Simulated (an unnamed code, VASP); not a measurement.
# Cross-check of P between VASP and the unnamed code

One calculation is typed for both programs; each brings its own data sets. How far apart do they land? The cell is taken from a series of runs on this material, whose earlier steps may have relaxed, scaled, displaced or heated it; both programs get it as it stands.

Calculated with the unnamed code; plane waves, with VASP 6.6.1 beside it; PBE with D3(BJ).

### 1. Starting point

It takes space group Cmce (No. 64, orthorhombic). Conventional cell: a = 3.223 Å, b = 9.891 Å, c = 4.288 Å, α = 90.00°, β = 90.00°, γ = 90.00°. P has 3 P at 2.20 to 2.25 Å nearest.

Coordinates:

```cif
data_structure
_symmetry_space_group_name_H-M 'P 1'
_symmetry_Int_Tables_number 1
_cell_length_a 5.2012
_cell_length_b 5.2012
_cell_length_c 4.2880
_cell_angle_alpha 90.000
_cell_angle_beta 90.000
_cell_angle_gamma 143.906
_cell_volume 68.34
loop_
_atom_site_label
_atom_site_type_symbol
_atom_site_fract_x
_atom_site_fract_y
_atom_site_fract_z
_atom_site_occupancy
P1 P 0.89115 0.10885 0.07460 1
P2 P 0.60885 0.39115 0.57460 1
P3 P 0.10885 0.89115 0.92540 1
P4 P 0.39115 0.60885 0.42540 1
```

### 2. The unnamed code: zone-centre phonons, PBE with D3(BJ)

The unnamed code runs on its PAW soft_1 files.

Second derivatives magnify differences that forces hide, and they need a tight electronic threshold.

input.yaml

```yaml
crystal:
  lattice:
    - [1.6113435726, -4.9453412044, 0.0]
    - [1.6113435726, 4.9453412044, 0.0]
    - [0.0, 0.0, 4.2879860292]
  atoms:
    - { symbol: P, position: [0.8911506924, 0.1088493076, 0.0746031284] }
    - { symbol: P, position: [0.6088493076, 0.3911506924, 0.5746031284] }
    - { symbol: P, position: [0.1088493076, 0.8911506924, 0.9253968716] }
    - { symbol: P, position: [0.3911506924, 0.6088493076, 0.4253968716] }
kpoints:
  mp_grid: { grid: [16, 16, 12] }
hamiltonian:
  xc: pbe
  dispersion: d3bj
  pseudopotentials: { kind: paw, paw: { folder: soft_1 } }
scf:
  occupations: { method: methfessel_paxton, width: 0.2 }
output:
  eigenvalues: true
phonons:
  method: dfpt
```

On the command line:

```bash
dft run input.yaml --threads 8 --pin off --max-ram 16384MiB --backend cpu --events-out ev --progress --plain --runs-dir out
```

Numbers of over 12 decimals in the logs are rounded to 6 here.

Output:

```text
zone centre: on kpoints.mp_grid the ground state, and the responses unless they are solved on pairs of k-points, stand on 826 of the mesh's 3072 k-points, reduced under 2 symmetry operations, with k and −k counted as one. Each operation leaves every solved displacement unchanged or reverses it
Engine: dft, aarch64-unknown-linux-gnu
Pseudopotentials: kind: paw
Pseudopotential: P, paw, valence charge 5, recommended cutoff 420 eV (normal), soft_1/P.paw
Functional definition: PBE
  parameter kappa = 0.804
  parameter beta = 0.066725
  exchange = pbe_x(kappa = kappa, mu = beta*pi^2/3)
  correlation = pbe_c(beta = beta)
Crystal: 4 atoms, lattice volume = 68.339 Å³
Basis set: ecut = 420 eV, 1347 PW (Γ), exchange–correlation on 72×72×60 points (8 copies of the dense FFT grid, shifted against one another)
Bands: 14, of which v1, the nominal top of the filled ones, is band 10 counted from 1 (9 counted from 0)
Symmetry: 8 space group operations
k-points: 826 of 3072 (irreducible under 2 space group operations, time reversal used)
Non-local potential: P, projectors of the file, l = 0: 2, l = 1: 2, l = 2: 1
PAW form: soft (Blöchl's): semilocal exchange-correlation on the pseudo side does not see the compensation charge
PAW one-centre angular grid: P, 110 points (default); XC on 64 Gauss nodes
Initial density: superposition of atomic densities (chi_scale 0.1, normalization cell)
Initial wavefunctions: pseudopotential atomic-orbital guess
Functional: x = pbe(κ = 0.804, μ = 0.219515), c = pbe(β = 0.066725)
SCF iter   1: F=—  HF=-3024.272226 eV  |F-HF|=—  |Δ(HF+E_count)|=         —  Δρ=4.07e-2  dr2=7.50e-1  ethr=3.10e-3  ⟨swp⟩=7.5  Hψ=192408  notcnv=0
automatic band count: the SCF goes on with 18 bands, as 14 were too few: they end inside the smearing window of the response
preconditioner: auto → Kerker (q_TF=auto, 2.223 Å⁻¹)  [metal: Δε(μ)=0.024 eV  Ē_g=10.880 eV  σ=0.200 eV  W_gap=0.10  n_scr=12 (ndim 8)  ℏωp=20.1 eV  f_vac=0.000  D(μ)=0.25/eV (n_scr^D=0)]
SCF iter   2: F=—  HF=-3024.167455 eV  |F-HF|=—  |Δ(HF+E_count)|=   1.05e-1  S|Δr|=    0.00e0  Δρ=2.46e-2  dr2=2.92e-1  ethr=3.10e-3  ⟨swp⟩=1.0  Hψ=21515  notcnv=0
SCF iter   3: F=—  HF=-3024.105547 eV  |F-HF|=—  |Δ(HF+E_count)|=   6.19e-2  S|Δr|=    0.00e0  Δρ=2.18e-3  dr2=2.14e-3  ethr=1.46e-3  ⟨swp⟩=2.0  Hψ=18829  notcnv=0
SCF iter   4: F=—  HF=-3024.106796 eV  |F-HF|=—  |Δ(HF+E_count)|=   1.25e-3  S|Δr|=    0.00e0  Δρ=6.27e-4  dr2=2.90e-4  ethr=1.07e-5  ⟨swp⟩=2.1  Hψ=20691  notcnv=0
SCF iter   5: F=—  HF=-3024.106978 eV  |F-HF|=—  |Δ(HF+E_count)|=   1.82e-4  S|Δr|=    0.00e0  Δρ=1.04e-4  dr2=7.66e-6  ethr=1.45e-6  ⟨swp⟩=2.6  Hψ=21486  notcnv=0
SCF iter   6: F=—  HF=-3024.106980 eV  |F-HF|=—  |Δ(HF+E_count)|=   2.03e-6  S|Δr|=    0.00e0  Δρ=2.14e-5  dr2=4.04e-7  ethr=3.83e-8  ⟨swp⟩=2.6  Hψ=21390  notcnv=0
SCF iter   7: F=—  HF=-3024.106980 eV  |F-HF|=—  |Δ(HF+E_count)|=   2.33e-7  S|Δr|=    0.00e0  Δρ=4.23e-6  dr2=1.89e-8  ethr=2.02e-9  ⟨swp⟩=2.8  Hψ=22789  notcnv=0  defer=444
SCF iter   8: F=—  HF=-3024.106980 eV  |F-HF|=—  |Δ(HF+E_count)|=   4.67e-9  S|Δr|=    0.00e0  Δρ=7.03e-7  dr2=1.04e-9  ethr=9.44e-11  ⟨swp⟩=2.5  Hψ=20881  notcnv=0  defer=485
SCF iter   9: F=—  HF=-3024.106980 eV  |F-HF|=—  |Δ(HF+E_count)|=  5.64e-11  S|Δr|=    0.00e0  Δρ=1.89e-7  dr2=4.41e-11  ethr=5.18e-12  ⟨swp⟩=2.5  Hψ=20063  notcnv=0  defer=508
SCF iter  10: F=-3024.106980 eV  HF=-3024.106980 eV  |F-HF|=4.55e-13  |Δ(HF+E_count)|=  1.82e-12  S|Δr|=    0.00e0  Δρ=3.59e-8  dr2=1.97e-12  ethr=1.00e-12  ⟨swp⟩=14.0  Hψ=98223  notcnv=0
SCF 1 converged in 10 iterations: F = -3024.106980 eV  dr2 = 1.97e-12
  greatest PAW one-centre occupation: 0.809 electrons in one spin orbital (limit 2), on the P atom at site 2 (counted from 0), in its partial waves of l = 0
DFPT response loops at Γ: preconditioner auto → Kerker (q_TF=auto, 2.223 Å⁻¹) (partly filled bands, converged f_vac=0.000); β = 1.00, the filter's whole step (`scf.mixing.beta` (0.50) is not read by the response loops under this deck's `scf.mixing.preconditioner`; to damp them name `kerker` or `kerker_dos`, under which they read `scf.mixing.beta`, and type it under 1.00, their step now; both keys bind the ground state too); Broyden in place of MSR1
SCF converged after 10 iterations
Stability not checked: this state was not tested for a lower state beside it, because cold or Methfessel-Paxton smearing, or corrected tetrahedra, fill the levels in a way that the test cannot read (fill_not_monotonic; see scf.lower_state_search)
Free energy (F): -3024.106980 eV
Harris-Foulkes:  -3024.106980 eV  (|F-HF|=4.55e-13)
Internal energy: -3024.107966 eV  (E = F + TS)
E sigma→0 (E₀):  -3024.107226 eV
Entropy (-TS):   0.000986 eV (0.247 meV/atom)
Fermi energy:    8.948061 eV
--- Per-component energies (eV) ---
  E_band       = 41.797277
  E_kinetic    = 277.328867
  E_local      = -196.808331  (includes V_loc(G=0)·N_el)
  E_nonlocal   = 130.615094
  E_hartree    = 53.394898
  E_xc         = -292.430286
  E_vxc        = -245.295321  (∫ρ·V_xc dr)
  E_paw        = -2232.685239  (= ΣΔE_a)
  E_vpaw       = -30.832838  (= ΣTr[D̂ρ^β])
  E_aug_tail   = -0.000001  (compensation charges beyond the density's cutoff)
  E_ewald      = -761.879852
  E_disp       = -1.643116  (pairwise vdW)
  E_smearing   = 0.000986  (= −TS)
  E_closure    = -0.000000  (closes the sum)
  Σ components = -3024.106980   (vs F -3024.106980, Δ=0.00e0)
--- Band table (eV; the first three rows and the last of 826) ---
  k-point 0: bands = [... 6 lower, 5.3000, 5.8632, 6.5619, 7.1445, 9.5793, 10.5615, 11.0935, 12.4890, ... 4 higher]
  k-point 1: bands = [... 6 lower, 5.3308, 6.3814, 6.5621, 6.8478, 9.8479, 10.6690, 11.0728, 12.3460, ... 4 higher]
  k-point 2: bands = [... 6 lower, 5.4212, 6.2309, 6.5569, 7.2246, 10.3074, 10.9833, 11.0599, 12.0189, ... 4 higher]
  k-point 825: bands = [... 6 lower, 6.6342, 6.6342, 7.6602, 7.6602, 10.5081, 10.5081, 11.7569, 11.7569, ... 4 higher]
--- Phonons (Γ-DFPT): 3 representative perturbations + reference, on 826 of 3072 k-points (Σ response iterations 9) ---
  k mesh reduced under 2 symmetry operations, with k and −k counted as one. Each operation leaves every solved displacement unchanged or reverses it
  ASR residual: 1.037e-5 → 0.000e0 eV/Å²; symmetrization residual: 2.724e-7 eV/Å²
  pairwise dispersion correction: d3bj (s6 = 1.0, s8 = 0.7875, a1 = 0.4289, a2_bohr = 4.4407), with the weights of each atom's references fixed at the reference crystal's, and the forces and stress that the weights' published response gives there kept as a pressure on the atom's counted neighbours (hamiltonian.dispersion)
  ASR residual per site (eV/Å²): 1.04e-5 1.04e-5 1.04e-5 1.04e-5
  Γ frequencies (cm⁻¹): 0.00 0.00 0.00 129.37 174.44 221.76 368.66 411.00 432.29 443.13 463.86 479.60
  non-analytic LO–TO correction: not included (Born effective charges unavailable; polar crystals: no LO–TO splitting at Γ)
```

Wall time 46 s (8 threads of Arm Neoverse V1, shared host); peak memory 2.6 GiB.

(Continued in part 2 of 2.)

[Lines on the potential files, build, host, timing and source positions are cut from VASP's logs without a mark.]

[Logs are printed without paths, hosts, clocks, repeated set-up lines and the standing remarks that a program may print on its own settings, such as how far it seeks lower states.]

[Hosts, paths, dates, database ids (printed as entryN), source tags and the programs' standing remarks are cut or masked in the printed files.]

[VASP runs that did not converge can be left out without a line of their own.]
